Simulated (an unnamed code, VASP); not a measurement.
## Cross-check of Si2Ni between VASP and the unnamed code

Aim: how closely do two programs agree when they are given the same cell, functional and k mesh? The cell is taken from a series of runs on this material, whose earlier steps may have relaxed, scaled, displaced or heated it; both programs get it as it stands.

Main program and level: unnamed code; plane waves, with VASP 6.6.1 beside it; PBEsol.

### Step 1. The starting structure

It takes space group I4/mmm (No. 139, tetragonal). Conventional cell: a = 3.765 Å, b = 3.765 Å, c = 5.551 Å, α = 90.00°, β = 90.00°, γ = 90.00°. Nearest to Si lie 4 Ni at 2.34 Å. Nearest to Ni lie 8 Si at 2.34 Å. Farther neighbours are not listed.

### Step 2. The unnamed code: zone-centre phonons, PBEsol

The unnamed code runs on its PAW soft_1 files.

Second derivatives magnify differences that forces hide, and they need a tight electronic threshold.

Input file input.yaml:

```yaml
crystal:
  lattice:
    - [0.0, 2.6623942482, 2.7756375133]
    - [2.6623942482, 0.0, 2.7756375133]
    - [2.6623942482, 2.6623942482, 0.0]
  atoms:
    - { symbol: Si, position: [0.25, 0.25, 0.25] }
    - { symbol: Si, position: [0.75, 0.75, 0.75] }
    - { symbol: Ni, position: [0.0, 0.0, 0.0] }
kpoints:
  mp_grid: { grid: [16, 16, 16] }
hamiltonian:
  xc: pbesol
  pseudopotentials: { kind: paw, paw: { folder: soft_1 }, xc_functional: pbe }
scf:
  occupations: { method: methfessel_paxton, width: 0.2 }
output:
  eigenvalues: true
phonons:
  method: dfpt
```

Started as:

```console
$ dft run input.yaml --threads 4 --pin off --max-ram 10240MiB --backend cpu --events-out ev --progress --plain --runs-dir out
```

Numbers of over 12 decimals in the logs are rounded to 6 here.

What it wrote:

```text
zone centre: on kpoints.mp_grid the ground state, and the responses unless they are solved on pairs of k-points, stand on 621 of the mesh's 4096 k-points, reduced under 4 symmetry operations, with k and −k counted as one. Each operation leaves every solved displacement unchanged or reverses it
Engine: dft, aarch64-unknown-linux-gnu
Pseudopotentials: kind: paw
Pseudopotential: Si, paw, valence charge 4, recommended cutoff 420 eV (normal), soft_1/Si.paw
Pseudopotential: Ni, paw, valence charge 18, recommended cutoff 420 eV (normal), soft_1/Ni.paw
Functional definition: PBEsol
  exchange = pbesol_x
  correlation = pbesol_c
Crystal: 3 atoms, lattice volume = 39.349 Å³
Basis set: ecut = 420 eV, 781 PW (Γ), exchange–correlation on 54×54×54 points (8 copies of the dense FFT grid, shifted against one another)
Bands: 17, of which v1, the nominal top of the filled ones, is band 13 counted from 1 (12 counted from 0)
Symmetry: 16 space group operations
k-points: 621 of 4096 (irreducible under 4 space group operations, time reversal used)
Non-local potential: Si, projectors of the file, l = 0: 2, l = 1: 2, l = 2: 1
Non-local potential: Ni, projectors of the file, l = 0: 3, l = 1: 2, l = 2: 3, l = 3: 1
PAW form: soft (Blöchl's): semilocal exchange-correlation on the pseudo side does not see the compensation charge
PAW frozen core: Si, regenerated for the run's functional, and the local potential with it (the file was generated under x = pbe(κ = 0.804, μ = 0.219515), c = pbe(β = 0.066725))
PAW frozen core: Ni, regenerated for the run's functional, and the local potential with it (the file was generated under x = pbe(κ = 0.804, μ = 0.219515), c = pbe(β = 0.066725))
PAW one-centre angular grid: Si, 110 points (default); XC on 64 Gauss nodes
PAW one-centre angular grid: Ni, 590 points (default); XC on 64 Gauss nodes
Initial density: superposition of atomic densities (chi_scale 0.1, normalization cell, long waves kept (reshape's long-wave potential 0.00 eV rms))
Initial wavefunctions: pseudopotential atomic-orbital guess
Functional: x = pbesol(κ = 0.804, μ = 0.123457), c = pbesol(β = 0.046)
SCF iter   1: F=—  HF=-7050.179917 eV  |F-HF|=—  |Δ(HF+E_count)|=         —  Δρ=8.51e-2  dr2=3.79e0  ethr=3.10e-3  ⟨swp⟩=5.3  Hψ=53772  notcnv=0
preconditioner: auto → Kerker (q_TF=auto, 2.546 Å⁻¹)  [metal: Δε(μ)=0.012 eV  Ē_g=8.853 eV  σ=0.200 eV  W_gap=0.05  n_scr=14 (ndim 8)  ℏωp=25.1 eV  f_vac=0.000  D(μ)=0.70/eV (n_scr^D=0)]
SCF iter   2: F=—  HF=-7049.664092 eV  |F-HF|=—  |Δ(HF+E_count)|=   5.16e-1  S|Δr|=    0.00e0  Δρ=3.90e-2  dr2=1.07e0  ethr=3.10e-3  ⟨swp⟩=2.4  Hψ=19160  notcnv=0  defer=14
SCF iter   3: F=—  HF=-7049.353619 eV  |F-HF|=—  |Δ(HF+E_count)|=   3.10e-1  S|Δr|=    0.00e0  Δρ=2.32e-2  dr2=2.29e-1  ethr=3.10e-3  ⟨swp⟩=2.8  Hψ=20174  notcnv=0  defer=14
SCF iter   4: F=—  HF=-7049.318420 eV  |F-HF|=—  |Δ(HF+E_count)|=   3.52e-2  S|Δr|=    0.00e0  Δρ=9.68e-3  dr2=2.75e-2  ethr=8.80e-4  ⟨swp⟩=2.0  Hψ=17553  notcnv=0  defer=13
SCF iter   5: F=—  HF=-7049.317994 eV  |F-HF|=—  |Δ(HF+E_count)|=   4.26e-4  S|Δr|=    0.00e0  Δρ=4.67e-3  dr2=7.83e-3  ethr=1.06e-4  ⟨swp⟩=2.2  Hψ=14926  notcnv=0  defer=10
SCF iter   6: F=—  HF=-7049.317569 eV  |F-HF|=—  |Δ(HF+E_count)|=   4.25e-4  S|Δr|=    0.00e0  Δρ=2.27e-3  dr2=1.96e-3  ethr=3.01e-5  ⟨swp⟩=1.0  Hψ=10547  notcnv=0  defer=10
SCF iter   7: F=—  HF=-7049.317387 eV  |F-HF|=—  |Δ(HF+E_count)|=   1.82e-4  S|Δr|=    0.00e0  Δρ=3.39e-4  dr2=4.92e-5  ethr=7.54e-6  ⟨swp⟩=1.0  Hψ=10632  notcnv=0  defer=10
SCF iter   8: F=—  HF=-7049.317387 eV  |F-HF|=—  |Δ(HF+E_count)|=   5.86e-7  S|Δr|=    0.00e0  Δρ=2.82e-5  dr2=3.74e-7  ethr=1.89e-7  ⟨swp⟩=2.4  Hψ=15719  notcnv=0  defer=10
SCF iter   9: F=—  HF=-7049.317409 eV  |F-HF|=—  |Δ(HF+E_count)|=   2.18e-5  S|Δr|=    0.00e0  Δρ=6.47e-6  dr2=1.43e-8  ethr=1.44e-9  ⟨swp⟩=2.0  Hψ=15810  notcnv=0  defer=10
SCF iter  10: F=—  HF=-7049.317409 eV  |F-HF|=—  |Δ(HF+E_count)|=   1.28e-9  S|Δr|=    0.00e0  Δρ=8.54e-7  dr2=1.45e-10  ethr=5.49e-11  ⟨swp⟩=2.2  Hψ=17988  notcnv=0  defer=10
SCF iter  11: F=—  HF=-7049.317409 eV  |F-HF|=—  |Δ(HF+E_count)|=  3.82e-11  S|Δr|=    0.00e0  Δρ=2.72e-7  dr2=3.02e-11  ethr=1.00e-12  ⟨swp⟩=2.3  Hψ=16767  notcnv=0  defer=10
SCF iter  12: F=-7049.317409 eV  HF=-7049.317409 eV  |F-HF|=0.00e0  |Δ(HF+E_count)|=  3.64e-12  S|Δr|=    0.00e0  Δρ=6.63e-8  dr2=1.44e-12  ethr=1.00e-12  ⟨swp⟩=5.4  Hψ=45100  notcnv=0
SCF 1 converged in 12 iterations: F = -7049.317409 eV  dr2 = 1.44e-12
  greatest PAW one-centre occupation: 1.000 electrons in one spin orbital (limit 2), on the Ni atom at site 2 (counted from 0), in its partial waves of l = 1
DFPT response loops at Γ: preconditioner auto → Kerker (q_TF=auto, 2.546 Å⁻¹) (partly filled bands, converged f_vac=0.000); β = 1.00, the filter's whole step (`scf.mixing.beta` (0.50) is not read by the response loops under this deck's `scf.mixing.preconditioner`; to damp them name `kerker` or `kerker_dos`, under which they read `scf.mixing.beta`, and type it under 1.00, their step now; both keys bind the ground state too); Broyden in place of MSR1
SCF converged after 12 iterations
Stability not checked: this state was not tested for a lower state beside it, because cold or Methfessel-Paxton smearing, or corrected tetrahedra, fill the levels in a way that the test cannot read (fill_not_monotonic; see scf.lower_state_search)
Free energy (F): -7049.317409 eV
Harris-Foulkes:  -7049.317409 eV  (|F-HF|=0.00e0)
Internal energy: -7049.317758 eV  (E = F + TS)
E sigma→0 (E₀):  -7049.317496 eV
Entropy (-TS):   0.000349 eV (0.116 meV/atom)
Fermi energy:    13.173151 eV
--- Per-component energies (eV) ---
  E_band       = -346.129971
  E_kinetic    = 429.683306
  E_local      = -4200.878216  (includes V_loc(G=0)·N_el)
  E_nonlocal   = -75.377966
  E_hartree    = 2171.038978
  E_xc         = -228.389658
  E_vxc        = -246.890984  (∫ρ·V_xc dr)
  E_paw        = -2614.243510  (= ΣΔE_a)
  E_vpaw       = -594.745063  (= ΣTr[D̂ρ^β])
  E_aug_tail   = 0.000920  (compensation charges beyond the density's cutoff)
  E_ewald      = -2531.412022
  E_core_change = 0.260411  (= ΣΔE_core)
  E_smearing   = 0.000349  (= −TS)
  E_closure    = 0.000000  (closes the sum)
  Σ components = -7049.317409   (vs F -7049.317409, Δ=0.00e0)
--- Band table (eV; the first three rows and the last of 621) ---
  k-point 0: bands = [... 9 lower, 9.7013, 12.9283, 14.7303, 14.7303, 15.0537, 15.2601, 15.5480, 15.5480]
  k-point 1: bands = [... 9 lower, 9.6894, 12.8579, 14.0375, 14.4635, 14.6459, 15.6127, 15.8424, 16.3946]
  k-point 2: bands = [... 9 lower, 9.6586, 12.2943, 13.7559, 14.0187, 14.0497, 15.8769, 16.2490, 17.0070]
  k-point 620: bands = [... 9 lower, 9.5149, 9.5149, 9.6103, 10.0638, 12.9685, 14.6653, 20.8681, 21.6322]
--- Phonons (Γ-DFPT): 4 representative perturbations + reference, on 621 of 4096 k-points (Σ response iterations 12) ---
  k mesh reduced under 4 symmetry operations, with k and −k counted as one. Each operation leaves every solved displacement unchanged or reverses it
  ASR residual: 2.323e-5 → 0.000e0 eV/Å²; symmetrization residual: 1.403e-6 eV/Å²
  ASR residual per site (eV/Å²): 1.11e-5 1.11e-5 2.32e-5
  Γ frequencies (cm⁻¹): 0.00 0.00 0.00 302.30 304.62 304.62 310.40 342.43 342.43
  non-analytic LO–TO correction: not included (Born effective charges unavailable; polar crystals: no LO–TO splitting at Γ)
```

Run time: 43 s. Hardware: 4 threads of Arm Neoverse V2, shared host; peak memory 1.5 GiB.

In the SCF lines HF is the Harris–Foulkes energy and dr2 the Hartree energy of the density residual, in eV; the loop may stop once dr2 is under the threshold and the program's other checks hold. Hψ counts applications of the Hamiltonian.

(Continued in part 2 of 2.)

[Lines on the potential files, build, host, timing and source positions are cut from VASP's logs without a mark.]

[Logs are printed without paths, hosts, clocks, repeated set-up lines and the standing remarks that a program may print on its own settings, such as how far it seeks lower states.]

[Hosts, paths, dates, database ids (printed as entryN), source tags and the programs' standing remarks are cut or masked in the printed files.]

[VASP runs that did not converge can be left out without a line of their own.]
